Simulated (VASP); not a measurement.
Here is a VASP 6.6.1 calculation.

Contents of INCAR:

```
SYSTEM = LuP
  ALGO = Normal
  EDIFF = 1E-6
  ENCUT = 520
  GGA = PS
  ISIF = 2
  ISMEAR = -1
  LASPH = .TRUE.
  LCHARG = .FALSE.
  LREAL = .FALSE.
  LWAVE = .FALSE.
  NBANDS = 22
  NELM = 100
  PREC = Accurate
  SIGMA = 0.1
```

Contents of KPOINTS:

```
k-points
0
G
  4 4 4
  0 0 0
```

Contents of POSCAR:

```
LuP
1.0
    0.0000000000      2.7618600000      2.7618600000
    2.7618600000      0.0000000000      2.7618600000
    2.7618600000      2.7618600000      0.0000000000
Lu P
1 1
Direct
    0.0000000000      0.0000000000      0.0000000000
    0.5000000000      0.5000000000      0.5000000000
```

Potentials or basis: VASP PAW PBE potentials, release 64 (Lu, P).

Command:

```console
$ cat potpaw_PBE.64/Lu/POTCAR potpaw_PBE.64/P/POTCAR > POTCAR
$ mpirun -np 1 vasp_std > vasp.out
```

Task: Predict the pressure.

Result: -3.1 GPa.

Task: What does it give for the band gap on the k mesh?

Result: None (metal or under the smearing width).

Caveat: the k mesh is coarse (spacing up to 0.49 Å⁻¹), so the values aren't converged; the PAW data sets were made with another functional, which shifts forces and pressure a little. The run has no spin-orbit coupling, so splittings on Lu are missing.

The PBEsol single point behind this (2 atoms in its input) took 7.5 s of wall time on one MPI rank of Intel Xeon Platinum 8488C (Sapphire Rapids). The host was shared with other jobs, which can slow a run.
